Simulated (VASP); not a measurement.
## Which native defect does TiAs form most easily?

Wanted: a map of the native defects of TiAs, all in one supercell and at one level. The start is a cell from a database of measured crystal structures.

Method: PBEsol; plane waves and PAW (As, Ti), in the first sound run; inputs show where later runs differ, in VASP 6.6.1.

The database entry behind the starting cell differs from later determinations by our own check (an axis about 2.0 % long against later determinations), so it need not match the best structure at ambient conditions.

**1. The host crystal**

Symmetry: P6_3/mmc, No. 194, hexagonal system. Conventional cell: a = 3.650 Å, b = 3.650 Å, c = 12.300 Å, α = 90.00°, β = 90.00°, γ = 120.00°. As has 6 Ti at 2.61 Å nearest. Nearest to Ti lie 6 As at 2.61 Å. Farther neighbours are not listed.

Coordinates:

```xyz
8
Lattice="3.6500 0.0000 0.0000 -1.8250 3.1610 0.0000 0.0000 0.0000 12.3000" Properties=species:S:1:pos:R:3 pbc="T T T"
As    1.8250    1.0537    3.0750
As    0.0000    2.1073    9.2250
As    0.0000    0.0000    6.1500
As    0.0000    0.0000    0.0000
Ti    1.8250    1.0537   10.7625
Ti    0.0000    2.1073    4.6125
Ti    1.8250    1.0537    7.6875
Ti    0.0000    2.1073    1.5375
```

**2. The host at zero pressure**

The later steps need the crystal at this functional's own lattice; a raised cutoff keeps the stress reliable while the cell changes.

Contents of INCAR:

```
SYSTEM = TiAs
PREC = Accurate
ENCUT = 350
EDIFF = 1E-06
NELM = 120
ISMEAR = 0
SIGMA = 0.05
LREAL = .FALSE.
ALGO = Normal
GGA = PS
NBANDS = 26
LASPH = .TRUE.
LORBIT = 11
LWAVE = .FALSE.
LCHARG = .FALSE.
KPAR = 8
IBRION = 2
NSW = 40
ISIF = 3
EDIFFG = -0.02
POTIM = 0.4
```

Contents of POSCAR:

```
TiAs
1.0
    3.6500000000      0.0000000000      0.0000000000
   -1.8250000000      3.1609927238      0.0000000000
    0.0000000000      0.0000000000     12.3000000000
As Ti
4 4
Direct
    0.6666666667      0.3333333333      0.2500000000
    0.3333333333      0.6666666667      0.7500000000
    0.0000000000      0.0000000000      0.5000000000
    0.0000000000      0.0000000000      0.0000000000
    0.6666666667      0.3333333333      0.8750000000
    0.3333333333      0.6666666667      0.3750000000
    0.6666666667      0.3333333333      0.6250000000
    0.3333333333      0.6666666667      0.1250000000
```

Contents of KPOINTS:

```
Automatic mesh
0
Gamma
6 6 2
0 0 0
```

Potentials, in the order of the species: As and Ti (PBE family, release 64).

On the command line:

```sh
> mpirun -np 8 vasp_std
```

What it wrote:

```text
[banner, memory and clock lines left out]
running    8 mpi-ranks, on    1 nodes
 distrk:  each k-point on    1 cores,    8 groups
 distr:  one band on    1 cores,    1 groups

 POSCAR found type information on POSCAR AsTi
 POSCAR found :  2 types and       8 ions
|                                                                             |
|           W    W    AA    RRRRR   N    N  II  N    N   GGGG   !!!           |
|           W    W   A  A   R    R  NN   N  II  NN   N  G    G  !!!           |
|           W    W  A    A  R    R  N N  N  II  N N  N  G       !!!           |
|           W WW W  AAAAAA  RRRRR   N  N N  II  N  N N  G  GGG   !            |
|           WW  WW  A    A  R   R   N   NN  II  N   NN  G    G                |
|           W    W  A    A  R    R  N    N  II  N    N   GGGG   !!!           |
|                                                                             |
|     For optimal performance we recommend to set                             |
|       NCORE = 2 up to number-of-cores-per-socket                            |
|     NCORE specifies how many cores store one orbital (NPAR=cpu/NCORE).      |
|     This setting can greatly improve the performance of VASP for DFT.       |
|     The default, NCORE=1 might be grossly inefficient on modern             |
|     multi-core architectures or massively parallel machines. Do your        |
|     Unfortunately you need to use the default for GW and RPA                |
|     calculations (for HF NCORE is supported but not extensively tested      |
|     yet).                                                                   |
|                                                                             |

|                                                                             |
|               ----> ADVICE to this user running VASP <----                  |
|                                                                             |
|     You enforced a specific xc type in the INCAR file but a different       |
|     [... a line on the potential file left out ...]
|     I HOPE YOU KNOW WHAT YOU ARE DOING!                                     |
|                                                                             |

 LDA part: xc-table for (Slater+PW92), standard interpolation
 POSCAR, INCAR and KPOINTS ok, starting setup
 FFT: planning ... GRIDC
 FFT: planning ... GRID_SOFT
 FFT: planning ... GRID
 WAVECAR not read
 entering main loop
       N       E                     dE             d eps       ncg     rms          rms(c)
DAV:   1     0.166093668234E+03    0.16609E+03   -0.98946E+03   728   0.881E+02
DAV:   2    -0.384347201536E+02   -0.20453E+03   -0.19666E+03   754   0.222E+02
DAV:   3    -0.694144330659E+02   -0.30980E+02   -0.30358E+02  1064   0.809E+01
DAV:   4    -0.704768820496E+02   -0.10624E+01   -0.10593E+01   960   0.163E+01
DAV:   5    -0.704967954911E+02   -0.19913E-01   -0.19895E-01   976   0.222E+00    0.277E+01
DAV:   6    -0.615306741384E+02    0.89661E+01   -0.67941E+01  1018   0.438E+01    0.549E+00
DAV:   7    -0.611286918047E+02    0.40198E+00   -0.62856E+00  1038   0.156E+01    0.560E+00
DAV:   8    -0.610010875585E+02    0.12760E+00   -0.12947E+00  1018   0.688E+00    0.132E+00
DAV:   9    -0.609793182858E+02    0.21769E-01   -0.12253E-01  1022   0.225E+00    0.354E-01
DAV:  10    -0.609791092889E+02    0.20900E-03   -0.84603E-03  1048   0.471E-01    0.577E-02
DAV:  11    -0.609789797178E+02    0.12957E-03   -0.11733E-03   968   0.198E-01    0.431E-02
DAV:  12    -0.609789680181E+02    0.11700E-04   -0.29404E-04  1044   0.773E-02    0.219E-02
DAV:  13    -0.609789697666E+02   -0.17485E-05   -0.40090E-05   998   0.333E-02    0.107E-02
DAV:  14    -0.609789619847E+02    0.77819E-05   -0.82900E-06   966   0.168E-02    0.433E-03
DAV:  15    -0.609789619820E+02    0.27767E-08   -0.50615E-06   750   0.864E-03
   1 F= -.60978962E+02 E0= -.60975042E+02  d E =-.609790E+02
 curvature:   0.00 expect dE= 0.000E+00 dE for cont linesearch  0.000E+00
 trial: gam= 0.00000 g(F)=  0.109E+00 g(S)=  0.435E+00 ort = 0.000E+00 (trialstep = 0.100E+01)
 search vector abs. value=  0.543E+00
 bond charge predicted
       N       E                     dE             d eps       ncg     rms          rms(c)
DAV:   1    -0.615213986326E+02   -0.54244E+00   -0.14283E+01   728   0.218E+01    0.504E+00
DAV:   2    -0.612908068093E+02    0.23059E+00   -0.38960E-01   958   0.319E+00    0.317E+00
DAV:   3    -0.612058375215E+02    0.84969E-01   -0.33821E-01   760   0.267E+00    0.827E-01
DAV:   4    -0.612042952654E+02    0.15423E-02   -0.16808E-02   840   0.735E-01    0.443E-01
DAV:   5    -0.612047942493E+02   -0.49898E-03   -0.10363E-02   864   0.428E-01    0.237E-01
DAV:   6    -0.612038171442E+02    0.97711E-03   -0.44208E-03   864   0.327E-01    0.774E-02
DAV:   7    -0.612037968508E+02    0.20293E-04   -0.61427E-04   936   0.107E-01    0.455E-02
DAV:   8    -0.612037890161E+02    0.78347E-05   -0.48935E-05   906   0.325E-02    0.217E-02
DAV:   9    -0.612037810594E+02    0.79566E-05   -0.35492E-05   838   0.238E-02    0.191E-03
DAV:  10    -0.612037815402E+02   -0.48075E-06   -0.60889E-06   732   0.131E-02
   2 F= -.61203782E+02 E0= -.61201485E+02  d E =-.224820E+00
[... from here on, the cycles between the ionic steps are left out ...]
   3 F= -.61213710E+02 E0= -.61210814E+02  d E =-.234748E+00
   4 F= -.61326079E+02 E0= -.61324504E+02  d E =-.112369E+00
   5 F= -.61338354E+02 E0= -.61336759E+02  d E =-.124644E+00
   6 F= -.61338645E+02 E0= -.61337003E+02  d E =-.124935E+00
   7 F= -.61345001E+02 E0= -.61343270E+02  d E =-.635593E-02
   8 F= -.61349540E+02 E0= -.61347853E+02  d E =-.108946E-01
   9 F= -.61350757E+02 E0= -.61349011E+02  d E =-.121705E-02
 trial-energy change:   -0.001217  1 .order   -0.001214   -0.001556   -0.000872
 step:   2.2078(harm=  2.2078)  dis= 0.00143  next Energy=   -61.351309 (dE=-0.177E-02)
 bond charge predicted
       N       E                     dE             d eps       ncg     rms          rms(c)
DAV:   1    -0.613513278970E+02   -0.57056E-03   -0.36812E-02   728   0.938E-01    0.782E-02
DAV:   2    -0.613513650329E+02   -0.37136E-04   -0.17580E-03  1002   0.231E-01    0.490E-02
DAV:   3    -0.613513207267E+02    0.44306E-04   -0.13339E-04  1020   0.561E-02    0.117E-02
DAV:   4    -0.613513182028E+02    0.25239E-05   -0.23142E-05   976   0.269E-02    0.487E-03
DAV:   5    -0.613513177896E+02    0.41316E-06   -0.27803E-06   662   0.807E-03
  10 F= -.61351318E+02 E0= -.61349476E+02  d E =-.177773E-02
 curvature:  -1.15 expect dE=-0.177E-04 dE for cont linesearch -0.551E-08
 trial: gam= 0.01452 g(F)=  0.132E-04 g(S)=  0.213E-05 ort = 0.283E-05 (trialstep = 0.122E+01)
 search vector abs. value=  0.158E-04
 reached required accuracy - stopping structural energy minimisation
```

Elapsed: 73 s, on 8 MPI ranks of Intel Xeon Platinum 8259CL at 2.50GHz (Skylake/Cascade Lake), shared host; peak memory 2 GiB.

The logs omit lines about the potential files and the build; timing stands in the text.

Parts of OUTCAR (step 2):

```text
ion  position               nearest neighbor table
   1  0.667  0.333  0.250-   6 2.61   8 2.61   6 2.61   8 2.61   6 2.61   8 2.61
   2  0.333  0.667  0.750-   5 2.61   7 2.61   5 2.61   7 2.61   5 2.61   7 2.61
   3  0.000  0.000  0.500-   6 2.61   7 2.61   6 2.61   7 2.61   7 2.61   6 2.61
   4  0.000  0.000  0.000-   5 2.61   8 2.61   8 2.61   5 2.61   5 2.61   8 2.61
   5  0.667  0.333  0.875-   2 2.61   4 2.61   2 2.61   4 2.61   4 2.61   2 2.61   7 3.08
   6  0.333  0.667  0.375-   1 2.61   3 2.61   1 2.61   3 2.61   3 2.61   1 2.61   8 3.08
   7  0.667  0.333  0.625-   2 2.61   3 2.61   2 2.61   3 2.61   3 2.61   2 2.61   5 3.08
   8  0.333  0.667  0.125-   1 2.61   4 2.61   1 2.61   4 2.61   4 2.61   1 2.61   6 3.08

  LATTYP: Found a hexagonal cell.
 ALAT       =     3.6500000000
 C/A-ratio  =     3.3698630137

 Subroutine GETGRP returns: Found 24 space group operations
 (whereof 12 operations were pure point group operations)

The static configuration has the point symmetry D_3d.
 The point group associated with its full space group is D_6h.

 Found     14 irreducible k-points:

   k-points           NKPTS =     14   k-points in BZ     NKDIM =     14   number of bands    NBANDS=     26

   dimension x,y,z NGX =    24 NGY =   24 NGZ =   80
   dimension x,y,z NGXF=    48 NGYF=   48 NGZF=  160

   ENCUT  =  350.0 eV  25.72 Ry    5.07 a.u.   5.57  5.57 18.76*2*pi/ulx,y,z

   NELECT =      36.0000    total number of electrons

 k-points in reciprocal lattice and weights: Automatic mesh
   0.00000000  0.00000000  0.00000000       0.014
   0.16666667  0.00000000  0.00000000       0.083
   0.33333333  0.00000000  0.00000000       0.083
   0.50000000  0.00000000  0.00000000       0.042
   0.16666667  0.16666667  0.00000000       0.083
   0.33333333  0.16666667  0.00000000       0.167
   0.33333333  0.33333333  0.00000000       0.028
   0.00000000  0.00000000  0.50000000       0.014
   0.16666667  0.00000000  0.50000000       0.083
[...]
0.33333333  0.16666667  0.50000000       0.167
   0.33333333  0.33333333  0.50000000       0.028

 average (electrostatic) potential at core
       1 -48.8079       2 -48.8079       3 -48.9929       4 -48.9929       5 -24.6429
       6 -24.6429       7 -24.6429       8 -24.6429

 E-fermi :   5.3426

 k-point     1 :       0.0000    0.0000    0.0000
  band No.  band energies     occupation
    ...
     14       4.5360      2.00000
     15       5.0650      2.00000
     16       5.0650      2.00000
     17       5.1605      2.00000
     18       5.1605      2.00000
     19       5.7554      0.00000
     20       5.7554      0.00000
     21       5.8514      0.00000
     22       5.8514      0.00000
     23       6.0765      0.00000
    ...

 k-point     2 :       0.1667    0.0000    0.0000
  band No.  band energies     occupation
    ...
     14       3.5993      2.00000
     15       3.9566      2.00000
     16       4.4069      2.00000
     17       4.5413      2.00000
     18       5.1609      2.00000
     19       5.4532      0.00176
     20       5.6978      0.00000
     21       5.7116      0.00000
     22       5.8178      0.00000
     23       6.4706      0.00000
    ...

 k-point     3 :       0.3333    0.0000    0.0000
  band No.  band energies     occupation
    ...
     14       3.0251      2.00000
     15       3.3653      2.00000
     16       3.9798      2.00000
     17       4.0391      2.00000
     18       4.6610      2.00000
     19       5.6998      0.00000
     20       5.9370      0.00000
     21       6.1179      0.00000
     22       6.1587      0.00000
     23       6.5999      0.00000
    ...

  Total        0.0085993      0.0085993      0.0171649      0.0000000      0.0000000     -0.0000000
  in kB        0.1027174      0.1027174      0.2050333      0.0000000      0.0000000     -0.0000000
  external PRESSURE =       0.1368227 kB  Pullay stress =       0.0000000 kB

  energy-cutoff  :      350.00
  volume of cell :      134.13
      direct lattice vectors                 reciprocal lattice vectors
     3.598402253  0.000000000  0.000000000     0.277901115  0.160446284 -0.000000000
    -1.799201127  3.116307764 -0.000000000    -0.000000000  0.320892568  0.000000000
     0.000000000 -0.000000000 11.961272215    -0.000000000  0.000000000  0.083603147

 POSITION                                       TOTAL-FORCE (eV/Angst)
 -----------------------------------------------------------------------------------
      1.79920      1.03877      2.99032         0.000000      0.000000     -0.000000
     -0.00000      2.07754      8.97095        -0.000000     -0.000000      0.000000
      0.00000     -0.00000      5.98064         0.000000      0.000000      0.000000
      0.00000      0.00000     -0.00000         0.000000      0.000000      0.000000
      1.79920      1.03877     10.55738         0.000000     -0.000000      0.009252
     -0.00000      2.07754      4.57674        -0.000000      0.000000      0.009252
      1.79920      1.03877      7.38453         0.000000     -0.000000     -0.009252
     -0.00000      2.07754      1.40389         0.000000      0.000000     -0.009252
 -----------------------------------------------------------------------------------
    total drift:                                0.000000      0.000000     -0.000000

  FREE ENERGIE OF THE ION-ELECTRON SYSTEM (eV)
  ---------------------------------------------------
  free  energy   TOTEN  =       -61.3513177896 eV

  energy  without entropy=      -61.3476332319  energy(sigma->0) =      -61.34947551

 reached required accuracy - stopping structural energy minimisation

 total charge
# of ion       s       p       d       tot
------------------------------------------
    1        1.213   1.611   0.044   2.868
    2        1.213   1.611   0.044   2.868
    3        1.216   1.700   0.063   2.979
    4        1.216   1.700   0.063   2.979
    5        0.402   0.615   2.602   3.619
    6        0.402   0.615   2.602   3.619
    7        0.402   0.615   2.602   3.619
    8        0.402   0.615   2.602   3.619
--------------------------------------------------
tot          6.465   9.082  10.624  26.171

[... 3 further parts left out ...]
```

CONTCAR:

```
TiAs
   1.00000000000000
     3.5984022530301027    0.0000000000000000    0.0000000000000000
    -1.7992011265150514    3.1163077641466117   -0.0000000000000000
     0.0000000000000000   -0.0000000000000000   11.9612722151074848
  As              Ti
     4     4
Direct
     0.6666666667000030    0.3333333332999970    0.2500000000000000
     0.3333333332999970    0.6666666667000030    0.7500000000000000
     0.0000000000000000    0.0000000000000000    0.5000000000000000
     0.0000000000000000    0.0000000000000000    0.0000000000000000
     0.6666666667000030    0.3333333332999970    0.8826302580516254
     0.3333333332999970    0.6666666667000030    0.3826302580516254
     0.6666666667000030    0.3333333332999970    0.6173697419483746
     0.3333333332999970    0.6666666667000030    0.1173697419483746
```

The k-mesh is coarse for a metal. The PAW data sets were made with PBE, which is usual practice but a small mismatch for other functionals. The data set Ti keeps the semicore shell frozen, which is cheaper and a little less accurate. The run keeps the 24 symmetry operations of its start, so it cannot find a distortion of lower symmetry.

Relaxation path:

```csv
step,energy less that of the first step (eV),largest force (eV/Å),pressure (GPa),volume (Å³)
1,0.0000,0.8390,-6.18,141.91
2,-0.2248,0.9161,3.66,130.96
3,-0.2347,0.9246,1.78,132.71
4,-0.3471,0.3312,1.70,132.45
5,-0.3594,0.0618,1.80,132.35
6,-0.3597,0.0145,1.82,132.33
7,-0.3660,0.0173,-1.27,135.39
8,-0.3706,0.0161,-0.09,134.17
9,-0.3718,0.0132,-0.04,134.15
10,-0.3724,0.0093,0.01,134.13
```

```
conventional cell, symmetrised  before   after  change
                         a (Å)   3.650   3.598  -1.4 %
                         b (Å)   3.650   3.598  -1.4 %
                         c (Å)  12.300  11.961  -2.8 %
              volume (Å³/atom)   17.74   16.77  -5.5 %
```

The atoms that moved most (Å, as changes of fractional coordinates times the final cell):

```
atom     dx     dy      dz  length
 Ti5  0.000  0.000   0.091   0.091
 Ti6  0.000  0.000   0.091   0.091
 Ti7  0.000  0.000  -0.091   0.091
 Ti8  0.000  0.000  -0.091   0.091
```

The relaxed structure:

```
As Ti
1.0
     3.59840    0.00000    0.00000
    -1.79920    3.11631    0.00000
     0.00000    0.00000   11.96127
As Ti
4 4
Direct
  0.66667 0.33333 0.25000
  0.33333 0.66667 0.75000
  0.00000 0.00000 0.50000
  0.00000 0.00000 0.00000
  0.66667 0.33333 0.88263
  0.33333 0.66667 0.38263
  0.66667 0.33333 0.61737
  0.33333 0.66667 0.11737
```

Numbers from this step:

```
electronic cycles       : 80
electrons               : 36
free energy (TOTEN)     : -61.3513 eV
energy at zero smearing : -61.3495 eV
Fermi energy            : 5.343 eV
metallic                : yes
```

The run ended after 10 ionic steps, 0.372 eV below its first step, once forces and stress met EDIFFG = -0.02.

(Part 1 of 6 ends here.)

[Lines on the potential files, build, host, timing and source positions are cut from VASP's logs without a mark.]

[Logs are printed without paths, hosts, clocks, repeated set-up lines and the standing remarks that a program may print on its own settings, such as how far it seeks lower states.]

[Hosts, paths, dates, database ids (printed as entryN), source tags and the programs' standing remarks are cut or masked in the printed files.]

[Runs that stopped without an error message from VASP are left out.]

[In band tables of VASP the shares of atoms and orbitals are scaled to a sum of 1 inside the atoms' spheres.]
